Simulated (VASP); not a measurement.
# Gap, carriers and strain in GaP, part 3 of 3

Wanted: where the band edges of GaP lie, how heavy the carriers are and how strain moves the gap. The start is a cell from a database of measured crystal structures.

VASP 6.6.1, plane waves and PAW; the level of theory is named at each step.

So far. Step 12 (Bands of the strained cell, strain hydrostatic 0.5 %): The path shows an indirect gap of 1.46 eV (valence top at Γ, conduction bottom between Γ and X). The least direct gap is 1.51 eV. Step 14 (Bands of the strained cell, strain along x -0.5 %): On this path the gap is indirect, 1.38 eV, with the valence top at Γ and the conduction bottom between Γ and Z. The least direct gap is 1.66 eV.

## Step 16: Bands of the strained cell, strain along x 0.5 %

Contents of INCAR:

```
SYSTEM = GaP
PREC = Accurate
ENCUT = 400
EDIFF = 1E-06
NELM = 100
ISMEAR = 0
SIGMA = 0.02
LREAL = .FALSE.
ALGO = Normal
GGA = CA
NBANDS = 21
LORBIT = 11
LWAVE = .FALSE.
LCHARG = .FALSE.
KPAR = 4
ISIF = 2
```

Contents of POSCAR:

```
GaP
1.0
    0.0000000000      2.7252500000      2.7252500000
    2.7388762500      0.0000000000      2.7252500000
    2.7388762500      2.7252500000      0.0000000000
Ga P
1 1
Direct
    0.0000000000      0.0000000000      0.0000000000
    0.7500000000      0.7500000000      0.7500000000
```

Contents of KPOINTS:

```
Automatic mesh
0
Gamma
8 8 8
0 0 0
```

Contents of KPOINTS_OPT:

```
Line mode
16
Line-mode
Reciprocal
  0.00000000   0.00000000   0.00000000 GAMMA
  0.50000000   0.00000000   0.50000000 X

  0.50000000   0.00000000   0.50000000 X
  0.25248137  -0.24751863   0.50000000 Y

  0.25248137  -0.24751863   0.50000000 Y
  0.00000000  -0.37375931   0.37375931 S

  0.00000000  -0.37375931   0.37375931 S
  0.00000000   0.00000000   0.00000000 GAMMA

  0.00000000   0.00000000   0.00000000 GAMMA
  0.00000000   0.50000000   0.50000000 Z

  0.00000000   0.50000000   0.50000000 Z
  0.00000000   0.37375931   0.62624069 S1

  0.00000000   0.37375931   0.62624069 S1
  0.00000000   0.00000000   0.50000000 N

  0.00000000   0.00000000   0.50000000 N
  0.50000000   0.25000000   0.75000000 P

  0.50000000   0.25000000   0.75000000 P
  0.25248137   0.50000000   0.75248137 Y1

  0.25248137   0.50000000   0.75248137 Y1
  0.00000000   0.50000000   0.50000000 Z

  0.50000000   0.00000000   0.50000000 X
  0.50000000   0.25000000   0.75000000 P
```

PAW data sets: Ga_d and P (LDA family, release 64).

Run with:

```
$ mpirun -np 4 vasp_std
```

Wall time 19 s (4 MPI ranks of Intel Xeon Platinum 8488C (Sapphire Rapids), shared host); peak memory 0.69 GiB.

Within 0.02 Å the cell has space group F-43m; at a tight tolerance a small distortion makes it I-4m2.

The electronic bands at the labelled points (eV, zero at the valence-band top; v1 is the highest filled band, c1 the lowest empty one):

| point | v3 | v2 | v1 | c1 | c2 | c3 | c4 |
| --- | --- | --- | --- | --- | --- | --- | --- |
| Γ | -0.03 | 0.00 | 0.00 | 1.59 | 3.78 | 3.78 | 3.79 |
| 0.47 of the way | -3.44 | -1.59 | -1.57 | 2.14 | 3.67 | 6.33 | 6.39 |
| X | -6.82 | -2.71 | -2.71 | 1.49 | 1.66 | 10.40 | 10.41 |
| 0.53 of the way | -6.71 | -3.24 | -3.16 | 2.73 | 2.91 | 8.23 | 8.31 |
| Y | -6.63 | -3.61 | -3.46 | 4.59 | 4.76 | 5.97 | 6.03 |
| 0.53 of the way | -6.62 | -3.89 | -2.76 | 2.98 | 4.80 | 6.89 | 7.27 |
| S | -6.63 | -3.99 | -2.24 | 2.08 | 4.75 | 8.07 | 8.10 |
| 0.47 of the way | -4.55 | -2.70 | -0.75 | 3.17 | 4.97 | 5.04 | 5.72 |
| Γ | -0.03 | 0.00 | 0.00 | 1.59 | 3.78 | 3.78 | 3.79 |
| 0.47 of the way | -3.47 | -1.56 | -1.56 | 2.18 | 3.66 | 6.36 | 6.36 |
| Z | -6.85 | -2.68 | -2.68 | 1.52 | 1.71 | 10.41 | 10.41 |
| 0.47 of the way | -6.80 | -3.20 | -2.58 | 1.71 | 2.55 | 9.41 | 9.62 |
| S1 | -6.63 | -3.99 | -2.24 | 2.08 | 4.75 | 8.07 | 8.10 |
| 0.47 of the way | -6.50 | -3.16 | -1.65 | 2.65 | 4.87 | 6.01 | 7.55 |
| N | -6.69 | -1.15 | -1.11 | 1.49 | 4.60 | 4.64 | 8.03 |
| 0.47 of the way | -6.49 | -3.08 | -1.86 | 3.18 | 4.13 | 6.22 | 7.79 |
| P | -6.61 | -3.61 | -3.46 | 4.55 | 4.71 | 5.89 | 5.97 |
| 0.53 of the way | -6.61 | -3.97 | -2.30 | 2.04 | 4.63 | 8.06 | 8.16 |
| Y1 | -6.63 | -3.61 | -3.46 | 4.59 | 4.76 | 5.97 | 6.03 |
| 0.47 of the way | -6.74 | -3.23 | -3.15 | 2.81 | 3.00 | 8.13 | 8.21 |
| Z | -6.85 | -2.68 | -2.68 | 1.52 | 1.71 | 10.41 | 10.41 |
| jump to X | -6.82 | -2.71 | -2.71 | 1.49 | 1.66 | 10.40 | 10.41 |
| 0.47 of the way | -6.73 | -3.15 | -3.09 | 2.48 | 2.66 | 8.49 | 8.59 |
| P | -6.61 | -3.61 | -3.46 | 4.55 | 4.71 | 5.89 | 5.97 |

Of the projections kept (Ga, P), the largest for each band there; the rest of the weight can lie on other orbitals:

| point | v3 | v2 | v1 | c1 | c2 | c3 | c4 |
| --- | --- | --- | --- | --- | --- | --- | --- |
| Γ | P 0.72 | P 0.72 | P 0.72 | Ga 0.50 | Ga 0.92 | Ga 0.92 | Ga 0.92 |
| X | Ga 0.76 | P 0.59 | P 0.59 | Ga 0.72 | Ga 0.74 | Ga 0.63 | Ga 0.64 |
| Y | Ga 0.78 | P 0.60 | P 0.52 | P 0.66 | P 0.53 | Ga 0.77 | Ga 0.96 |
| S | Ga 0.75 | P 0.56 | P 0.60 | Ga 0.72 | P 0.51 | Ga 0.57 | Ga 0.64 |
| Γ | P 0.72 | P 0.72 | P 0.72 | Ga 0.50 | Ga 0.92 | Ga 0.92 | Ga 0.92 |
| Z | Ga 0.76 | P 0.59 | P 0.59 | Ga 0.72 | Ga 0.74 | Ga 0.63 | Ga 0.63 |

## Step 17: Deformation of the gap

This step: gap under strain, LDA; plane waves and PAW (VASP 6.6.1).

The slopes are differences of the gaps above.

This step runs nothing: it gathers the runs above.

Linear strain along the axis, or along all three; slopes differ where strain splits an edge or moves it to another point. Gap under strain:

| strain | gap at -0.5 % (eV) | gap unstrained (eV) | gap at +0.5 % (eV) | slope under compression (eV per unit strain) | slope under tension (eV per unit strain) |
| --- | --- | --- | --- | --- | --- |
| hydrostatic | 1.415 | 1.44 | 1.464 | 5.14 | 4.86 |
| along x | 1.384 | 1.44 | 1.425 | 11.2 | -3.06 |

## Step 18: Orbitals for bands with HSE06

This step: PBE; plane waves and PAW (Ga_d, P) (VASP 6.6.1).

The hybrid starts from PBE orbitals, which saves many expensive cycles.

Contents of INCAR:

```
SYSTEM = GaP
PREC = Accurate
ENCUT = 400
EDIFF = 1E-05
NELM = 100
ISMEAR = 0
SIGMA = 0.02
LREAL = .FALSE.
ALGO = Normal
GGA = PE
NBANDS = 15
LORBIT = 11
LWAVE = .TRUE.
LCHARG = .FALSE.
KPAR = 4
```

Contents of POSCAR:

```
GaP
1.0
    0.0000000000      2.7252500000      2.7252500000
    2.7252500000      0.0000000000      2.7252500000
    2.7252500000      2.7252500000      0.0000000000
Ga P
1 1
Direct
    0.0000000000      0.0000000000      0.0000000000
    0.7500000000      0.7500000000      0.7500000000
```

Contents of KPOINTS:

```
Automatic mesh
0
Gamma
4 4 4
0 0 0
```

Run with:

```
$ mpirun -np 4 vasp_std
```

The job ended after 4.8 s (4 MPI ranks; peak memory 0.53 GiB; 9.9 s of CPU time).

The PAW data sets were made with LDA, a small mismatch for this functional.

A gap read on the k-mesh alone can miss the band edges.

Numbers from this step:

```yaml
bands: 15
irreducible_k_points: 8
symmetry_operations: 24
free_energy_toten: -8.962 eV
fermi_energy: 4.928 eV
pressure: 2.509 GPa
conduction_bottom_at_k: 0.5, 0.5, 0
gap_on_the_k_mesh: 1.621 eV
least_direct_gap_on_the_k_mesh: 1.808 eV
```

At this level the gap is 1.62 eV on the k-mesh of the self-consistent run, which can miss the band edges.

## Step 19: Bands with HSE06

This step: HSE06; plane waves and PAW (Ga_d, P) (VASP 6.6.1).

A quarter of screened exact exchange corrects much of the semilocal gap error; its cost forces a coarser mesh.

Contents of INCAR:

```
SYSTEM = GaP
PREC = Accurate
ENCUT = 400
EDIFF = 1E-06
NELM = 100
ISMEAR = 0
SIGMA = 0.02
LREAL = .FALSE.
ALGO = Normal
LHFCALC = .TRUE.
AEXX = 0.25
GGA = PE
HFSCREEN = 0.2
LASPH = .TRUE.
NBANDS = 15
PRECFOCK = Fast
LORBIT = 11
LWAVE = .FALSE.
LCHARG = .FALSE.
KPAR = 4
ISIF = 2
```

POSCAR is that of step 18.

KPOINTS is that of step 18.

Contents of KPOINTS_OPT:

```
Line mode
8
Line-mode
Reciprocal
  0.00000000   0.00000000   0.00000000 GAMMA
  0.50000000   0.00000000   0.50000000 X

  0.50000000   0.00000000   0.50000000 X
  0.50000000   0.25000000   0.75000000 W

  0.50000000   0.25000000   0.75000000 W
  0.37500000   0.37500000   0.75000000 K

  0.37500000   0.37500000   0.75000000 K
  0.00000000   0.00000000   0.00000000 GAMMA

  0.00000000   0.00000000   0.00000000 GAMMA
  0.50000000   0.50000000   0.50000000 L

  0.50000000   0.50000000   0.50000000 L
  0.62500000   0.25000000   0.62500000 U

  0.62500000   0.25000000   0.62500000 U
  0.50000000   0.25000000   0.75000000 W

  0.50000000   0.25000000   0.75000000 W
  0.50000000   0.50000000   0.50000000 L

  0.50000000   0.50000000   0.50000000 L
  0.37500000   0.37500000   0.75000000 K

  0.62500000   0.25000000   0.62500000 U
  0.50000000   0.00000000   0.50000000 X
```

The run starts from files that an earlier step left in the folder.

Run with:

```
$ mpirun -np 4 vasp_std
```

Elapsed: 1.9 min, on 4 MPI ranks; peak memory 0.97 GiB; 7.6 min of CPU time.

The k-mesh is coarse for exact exchange; levels may shift by about 0.1 eV on a finer one.

This step gave:

| Property | Result |
| --- | --- |
| SCF cycles | 10 |
| free energy (TOTEN) | -10.72 eV |
| Fermi energy | 4.463 eV |
| pressure | 0.5760 GPa |
| least gap on mesh and path | 2.292 eV |
| least direct gap on mesh and path | 2.848 eV |
| conduction bottom at k | 0.4286, 0, 0.4286 |

Electronic bands along the path, in eV, zero at the valence-band top; v1 is the highest filled band, c1 the lowest empty one:

| point | v3 | v2 | v1 | c1 | c2 | c3 | c4 |
| --- | --- | --- | --- | --- | --- | --- | --- |
| Γ | 0.00 | 0.00 | 0.00 | 2.85 | 4.79 | 4.79 | 4.79 |
| 0.43 of the way | -3.23 | -1.50 | -1.50 | 3.24 | 4.87 | 7.22 | 7.22 |
| X | -7.32 | -2.91 | -2.91 | 2.32 | 2.60 | 12.07 | 12.07 |
| 0.43 of the way | -7.23 | -3.31 | -3.24 | 3.21 | 3.50 | 10.17 | 10.28 |
| W | -7.07 | -3.87 | -3.67 | 5.53 | 6.00 | 7.06 | 7.16 |
| 0.43 of the way | -7.06 | -4.10 | -3.14 | 4.25 | 5.85 | 7.86 | 8.22 |
| K | -7.08 | -4.25 | -2.44 | 2.95 | 5.76 | 9.45 | 9.47 |
| 0.43 of the way | -5.15 | -3.08 | -0.94 | 4.26 | 6.27 | 6.36 | 6.93 |
| Γ | 0.00 | 0.00 | 0.00 | 2.85 | 4.79 | 4.79 | 4.79 |
| 0.43 of the way | -3.45 | -0.57 | -0.57 | 3.21 | 5.59 | 5.59 | 6.82 |
| L | -7.21 | -1.21 | -1.21 | 2.55 | 5.63 | 5.63 | 9.30 |
| 0.57 of the way | -6.96 | -3.48 | -1.86 | 3.57 | 6.20 | 7.33 | 8.60 |
| U | -7.08 | -4.25 | -2.44 | 2.95 | 5.76 | 9.45 | 9.47 |
| 0.43 of the way | -7.07 | -4.16 | -2.89 | 3.73 | 5.82 | 8.29 | 8.68 |
| W | -7.07 | -3.87 | -3.67 | 5.53 | 6.00 | 7.06 | 7.16 |
| 0.57 of the way | -7.00 | -3.07 | -1.85 | 4.14 | 5.13 | 7.18 | 9.14 |
| L | -7.21 | -1.21 | -1.21 | 2.55 | 5.63 | 5.63 | 9.30 |
| 0.57 of the way | -6.96 | -3.48 | -1.86 | 3.57 | 6.20 | 7.33 | 8.60 |
| K | -7.08 | -4.25 | -2.44 | 2.95 | 5.76 | 9.45 | 9.47 |
| jump to U | -7.08 | -4.25 | -2.44 | 2.95 | 5.76 | 9.45 | 9.47 |
| 0.43 of the way | -7.23 | -3.63 | -2.75 | 2.61 | 3.82 | 10.66 | 10.81 |
| X | -7.32 | -2.91 | -2.91 | 2.32 | 2.60 | 12.07 | 12.07 |

Of the projections kept (Ga, P), the largest for each band there; the rest of the weight can lie on other orbitals:

| point | v3 | v2 | v1 | c1 | c2 | c3 | c4 |
| --- | --- | --- | --- | --- | --- | --- | --- |
| Γ | P 0.71 | P 0.71 | P 0.71 | P 0.51 | Ga 0.92 | Ga 0.92 | Ga 0.92 |
| X | Ga 0.74 | P 0.59 | P 0.59 | Ga 0.72 | Ga 0.77 | Ga 0.64 | Ga 0.64 |
| W | Ga 0.76 | P 0.60 | P 0.53 | P 0.64 | Ga 0.51 | Ga 0.96 | Ga 0.76 |
| K | Ga 0.74 | P 0.56 | P 0.60 | Ga 0.74 | Ga 0.53 | Ga 0.55 | Ga 0.64 |
| Γ | P 0.71 | P 0.71 | P 0.71 | P 0.51 | Ga 0.92 | Ga 0.92 | Ga 0.92 |
| L | Ga 0.62 | P 0.63 | P 0.63 | Ga 0.66 | Ga 0.85 | Ga 0.85 | P 0.58 |

At this level the gap is 2.29 eV.

## Step 20: Results

| Quantity | Value |
| --- | --- |
| gap, LDA | 1.44 eV |
| gap with spin-orbit coupling | 1.41 eV |
| gap, HSE06 without spin-orbit coupling | 2.29 eV |
| electron masses, over edge bands and x, y, z, with spin-orbit coupling | 0.21 to 1.1 electron masses |
| hole masses, over edge bands and x, y, z, with spin-orbit coupling | 0.14 to 0.36 electron masses |
| mean electronic dielectric constant | 11.0 |

In words: In this F-43m structure, which need not be the stable phase, the LDA gap is 1.44 eV and indirect; the smallest direct gap is 1.64 eV. Spin-orbit coupling changes the gap by -0.03 eV. HSE06, on a coarser mesh, gives 2.29 eV, 0.85 eV more. The two step lengths give masses within 28 % of each other; the spread may come from bands that bend away from a parabola or from noise in the tiny energy differences of the short step. The strain series leaves spin-orbit coupling out, which changes how the degenerate top splits under uniaxial strain, so those slopes would differ with it. Stretching all axes by 0.5 % moves the gap by +24 meV. Where a small direct gap sets a mass, a semilocal functional that makes the gap too small makes the mass too light; phonons, excitons and temperature are left out.

[Lines on the potential files, build, host, timing and source positions are cut from VASP's logs without a mark.]

[Logs are printed without paths, hosts, clocks, repeated set-up lines and the standing remarks that a program may print on its own settings, such as how far it seeks lower states.]

[Hosts, paths, dates, database ids (printed as entryN), source tags and the programs' standing remarks are cut or masked in the printed files.]

[In band tables of VASP the shares of atoms and orbitals are scaled to a sum of 1 inside the atoms' spheres.]
